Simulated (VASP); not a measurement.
# Cs2AgSbCl6 (Fm-3m) in VASP: single point with PBEsol

Aim: the single point of Cs2AgSbCl6 with PBEsol.

All numbers are computed with VASP 6.6.1; they aren't measurements. Logs are shortened: lines on timing, memory, paths and dates and some standing lists are left out, and cuts for length are marked.

## Step 1: The cell of the first run

The structure is cubic, space group Fm-3m (No. 225). The conventional cell has a = 10.573 Å, b = 10.573 Å, c = 10.573 Å, α = 90.00°, β = 90.00°, γ = 90.00°. Within 4.9 Å of Cs (site symmetry -43m) lie 12 Cl at 3.74 Å and 4 Ag at 4.58 Å and 4 Sb at 4.58 Å. Within 3.5 Å of Ag (site symmetry m-3m) lie 6 Cl at 2.65 Å. Sb (site symmetry m-3m) has 6 Cl at 2.64 Å within 3.5 Å. Cl (site symmetry 4mm) has 1 Sb at 2.64 Å and 1 Ag at 2.65 Å within 3.5 Å.

## Step 2: Single point, PBEsol

Input file INCAR:

```
SYSTEM = Cs2AgSbCl6
PREC     = Accurate       ! precision mode
ENCUT    = 520            ! plane-wave cutoff, eV
EDIFF    = 1E-7           ! SCF threshold, eV
ISMEAR   = 0              ! smearing method
SIGMA    = 0.02           ! smearing width, eV
LREAL    = .FALSE.        ! projectors in reciprocal space
LASPH    = .TRUE.         ! aspherical terms in the spheres
NELM     = 80             ! most SCF steps
ALGO     = Normal         ! electronic algorithm
ISIF     = 2              ! what is computed and relaxed
LWAVE    = .FALSE.        ! write WAVECAR
LCHARG   = .FALSE.        ! write CHGCAR
GGA      = PS             ! functional
NBANDS   = 49             ! bands
```

Input file KPOINTS:

```
Automatic mesh
0
G
  6 6 6
  0 0 0
```

Input file POSCAR:

```
Cs2AgSbCl6
1.0
    0.0000000000      5.2864524455      5.2864524455
    5.2864524455      0.0000000000      5.2864524455
    5.2864524455      5.2864524455      0.0000000000
Cs Ag Sb Cl
2 1 1 6
Direct
    0.2500000000      0.2500000000      0.2500000000
    0.7500000000      0.7500000000      0.7500000000
    0.5000000000      0.5000000000      0.5000000000
    0.0000000000      0.0000000000      0.0000000000
    0.7502256610      0.2497743390      0.2497743390
    0.2497743390      0.7502256610      0.2497743390
    0.2497743390      0.7502256610      0.7502256610
    0.7502256610      0.2497743390      0.7502256610
    0.2497743390      0.2497743390      0.7502256610
    0.7502256610      0.7502256610      0.2497743390
```

Potentials or basis: VASP PAW PBE potentials, release 64 (Cs_sv, Ag, Sb, Cl).

Launch:

```
cat potpaw_PBE.64/Cs_sv/POTCAR potpaw_PBE.64/Ag/POTCAR potpaw_PBE.64/Sb/POTCAR potpaw_PBE.64/Cl/POTCAR > POTCAR
mpirun -np 1 vasp_std > vasp.out
```

OUTCAR:

```text
SYSTEM = Cs2AgSbCl6
   PREC = Accurate
   ENCUT = 520
   EDIFF = 1E-7
   ISMEAR = 0
   LREAL = .FALSE.
   LASPH = .TRUE.
   NELM = 80
   ISIF = 2
   GGA = PS

 ion  position               nearest neighbor table
   1  0.250  0.250  0.250-
   2  0.750  0.750  0.750-
   3  0.500  0.500  0.500-   5 2.65   6 2.65   7 2.65   8 2.65   9 2.65  10 2.65
   4  0.000  0.000  0.000-   5 2.64   6 2.64   7 2.64   8 2.64   9 2.64  10 2.64
   5  0.750  0.250  0.250-   4 2.64   3 2.65
   6  0.250  0.750  0.250-   4 2.64   3 2.65
   7  0.250  0.750  0.750-   4 2.64   3 2.65
   8  0.750  0.250  0.750-   4 2.64   3 2.65
   9  0.250  0.250  0.750-   4 2.64   3 2.65
  10  0.750  0.750  0.250-   4 2.64   3 2.65

  LATTYP: Found a face centered cubic cell.
 ALAT       =    10.5729048910

  Lattice vectors:

 A1 = (   0.0000000000,   5.2864524455,   5.2864524455)
 A2 = (   5.2864524455,   0.0000000000,   5.2864524455)
 A3 = (   5.2864524455,   5.2864524455,   0.0000000000)

Analysis of symmetry for initial positions (statically):
=====================================================================
 Subroutine PRICEL returns:
 Original cell was already a primitive cell.

 Routine SETGRP: Setting up the symmetry group for a
 face centered cubic supercell.

 Subroutine GETGRP returns: Found 48 space group operations
 (whereof 48 operations were pure point group operations)
 out of a pool of 48 trial point group operations.

The static configuration has the point symmetry O_h .

Analysis of symmetry for dynamics (positions and initial velocities):
=====================================================================
 Subroutine PRICEL returns:
 Original cell was already a primitive cell.

 Routine SETGRP: Setting up the symmetry group for a
 face centered cubic supercell.

 Subroutine GETGRP returns: Found 48 space group operations
 (whereof 48 operations were pure point group operations)
 out of a pool of 48 trial point group operations.

The dynamic configuration has the point symmetry O_h .

 Subroutine INISYM returns: Found 48 space group operations
 (whereof 48 operations are pure point group operations),
 and found     1 'primitive' translations

----------------------------------------------------------------------------------------
[... 105 lines left out ...]
   NFREE  =      0    steps in history (QN), initial steepest desc. (CG)
   ISIF   =      2    stress and relaxation
   ISYM   =      2    0-nonsym 1-usesym 2-fastsym
   POTIM  = 0.5000    time-step for ionic-motion
   TEBEG  =    0.0;   TEEND  =   0.0 temperature during run
   PSTRESS=    0.0 pullay stress
   NELECT =      76.0000    total number of electrons
   NUPDOWN=      -1.0000    fix difference up-down
   EMIN   =  10.00;   EMAX   =-10.00  energy-range for DOS
   EFERMI =   0.00;   METHOD = LEGACY
   ISMEAR =     0;   SIGMA  =   0.02  broadening in eV -4-tet -1-fermi 0-gaus
   EFERMI_NEDOS =   21; number of points for ismear=-14 and -15
   IALGO  =     38    algorithm
   IMIX   =      4    mixing-type and parameters
     AMIX     =   0.40;   BMIX     =  1.00
     AMIX_MAG =   1.60;   BMIX_MAG =  1.00
  volume/ion in A,a.u.               =      29.55       199.40
  Fermi-wavevector in a.u.,A,eV,Ry     =   1.041130  1.967451 14.748063  1.083952
  Thomas-Fermi vector in A             =   2.175737
   LORBIT       =      0    0 simple, 1 ext, 2 COOP (PROOUT), +10 PAW based schemes
   GGA     = PS    functional components
   LHFCALC =     F    Hartree Fock is set to
   AEXX    =    0.0000 exact exchange contribution
   IVDW    =     0    specifies the selected vdW correction
   LEPSILON=     F    determine dielectric tensor
   LRPA    =     F    only Hartree local field effects (RPA)
 non-spin polarized calculation
 Gauss-broadening in eV      SIGMA  =   0.02
  energy-cutoff  :      520.00
  volume of cell :      295.48
 maximum number of plane-waves:      7996
   NGX = 27   NGY = 27   NGZ = 27

 number of electron      75.9999988 magnetization

 Free energy of the ion-electron system (eV)
  ---------------------------------------------------
  ext. energy  EPLUGINS =         0.00000000
  ---------------------------------------------------
  free energy    TOTEN  =       -34.69691003 eV

  energy without entropy =      -34.69691003  energy(sigma->0) =      -34.69691003

 E-fermi :   2.5281     XC(G=0):  -8.6958

 val. band max:        2.4037413507   @ k =   0.5000   0.5000   0.0000
 cond. band min:       3.5293761319   @ k =   0.5000   0.0000   0.0000
 fundamental gap:      1.1256347811
 Fermi energy:         2.5281179835

 k-point     1 :       0.0000    0.0000    0.0000
  band No.  band energies     occupation
      1     -18.5129      2.00000
      2     -18.4961      2.00000
      3     -13.1948      2.00000
      4     -12.5652      2.00000
      5     -12.5652      2.00000
      6     -12.5652      2.00000
[... 821 lines left out ...]
     48       8.6070      0.00000
     49       8.6391      0.00000

------------------------ aborting loop because EDIFF is reached ----------------------------------------

  FORCE on cell =-STRESS in cart. coord.  units (eV):
  Direction    XX          YY          ZZ          XY          YZ          ZX
  --------------------------------------------------------------------------------------
  -------------------------------------------------------------------------------------
  Total       -0.1075593     -0.1075593     -0.1075593      0.0000000      0.0000000     -0.0000000
  in kB       -0.5832244     -0.5832244     -0.5832244      0.0000000      0.0000000     -0.0000000
  external PRESSURE =      -0.5832244 kB  Pullay stress =       0.0000000 kB

 VOLUME and BASIS-vectors are now :
 -----------------------------------------------------------------------------
  energy-cutoff  :      520.00
  volume of cell :      295.48
      direct lattice vectors                 reciprocal lattice vectors
     0.000000000  5.286452446  5.286452446    -0.094581386  0.094581386  0.094581386
     5.286452446  0.000000000  5.286452446     0.094581386 -0.094581386  0.094581386
     5.286452446  5.286452446  0.000000000     0.094581386  0.094581386 -0.094581386

 POSITION                                       TOTAL-FORCE (eV/Angst)
 -----------------------------------------------------------------------------------
      2.64323      2.64323      2.64323        -0.000000      0.000000      0.000000
      7.92968      7.92968      7.92968        -0.000000      0.000000      0.000000
      5.28645      5.28645      5.28645        -0.000000      0.000000      0.000000
      0.00000      0.00000      0.00000        -0.000000      0.000000      0.000000
      2.64084      5.28645      5.28645        -0.008398      0.000000      0.000000
      5.28645      2.64084      5.28645        -0.000000     -0.008398      0.000000
      7.93206      5.28645      5.28645         0.008398      0.000000      0.000000
      5.28645      7.93206      5.28645        -0.000000      0.008398      0.000000
      5.28645      5.28645      2.64084        -0.000000      0.000000     -0.008398
      5.28645      5.28645      7.93206        -0.000000      0.000000      0.008398
 -----------------------------------------------------------------------------------
    total drift:                                0.000000      0.000000      0.000000

  FREE ENERGIE OF THE ION-ELECTRON SYSTEM (eV)
  ---------------------------------------------------
  free  energy   TOTEN  =       -34.6969100265 eV

  energy  without entropy=      -34.6969100265  energy(sigma->0) =      -34.69691003
```

OSZICAR:

```text
N       E                     dE             d eps       ncg     rms          rms(c)
DAV:   1     0.543565027150E+03    0.54357E+03   -0.32320E+04  1568   0.133E+03
DAV:   2     0.166532201126E+02   -0.52691E+03   -0.51080E+03  2004   0.248E+02
DAV:   3    -0.352126971488E+02   -0.51866E+02   -0.51583E+02  1886   0.881E+01
DAV:   4    -0.361364502637E+02   -0.92375E+00   -0.92194E+00  1934   0.134E+01
DAV:   5    -0.361563481337E+02   -0.19898E-01   -0.19887E-01  1936   0.198E+00    0.112E+01
DAV:   6    -0.347558618657E+02    0.14005E+01   -0.30030E+00  1843   0.880E+00    0.740E+00
DAV:   7    -0.346982870600E+02    0.57575E-01   -0.10698E+00  1944   0.356E+00    0.323E+00
DAV:   8    -0.346947292409E+02    0.35578E-02   -0.84614E-02  1901   0.110E+00    0.911E-01
DAV:   9    -0.346962214430E+02   -0.14922E-02   -0.72875E-03  1951   0.388E-01    0.182E-01
DAV:  10    -0.346966655863E+02   -0.44414E-03   -0.10584E-03  1963   0.146E-01    0.104E-01
DAV:  11    -0.346969028434E+02   -0.23726E-03   -0.34610E-04  1966   0.893E-02    0.208E-02
DAV:  12    -0.346969027571E+02    0.86230E-07   -0.13135E-05  1856   0.179E-02    0.132E-02
DAV:  13    -0.346969083666E+02   -0.56095E-05   -0.61146E-06  1928   0.103E-02    0.468E-03
DAV:  14    -0.346969099528E+02   -0.15862E-05   -0.20738E-06  1864   0.671E-03    0.178E-03
DAV:  15    -0.346969100265E+02   -0.73664E-07   -0.92167E-08  1216   0.150E-03
   1 F= -.34696910E+02 E0= -.34696910E+02  d E =-.250770E-20
```

Wall time 4 min (1 thread of AMD EPYC 7R13 (Zen 3), shared host); peak memory 0.53 GiB.

Results:

```
Free energy            : -34.6969 eV
Pressure               : -0.1 GPa
Largest force          : 0.008 eV/Å
Band gap on the k mesh : 1.13 eV (least direct gap 2.28 eV)
```

Forces in eV/Å, atoms in the order of the input:
```
Cs   0.000  0.000  0.000
Cs   0.000  0.000  0.000
Ag   0.000  0.000  0.000
Sb   0.000  0.000  0.000
Cl  -0.008  0.000  0.000
Cl   0.000 -0.008  0.000
Cl   0.008  0.000  0.000
Cl   0.000  0.008  0.000
Cl   0.000  0.000 -0.008
Cl   0.000  0.000  0.008
```

Caveat: the PAW data sets were made with another functional, which shifts forces and pressure a little; spin-orbit coupling is left out, which moves the levels of the heavy elements. A hybrid or GW would open this gap; PBEsol tends to underestimate it.
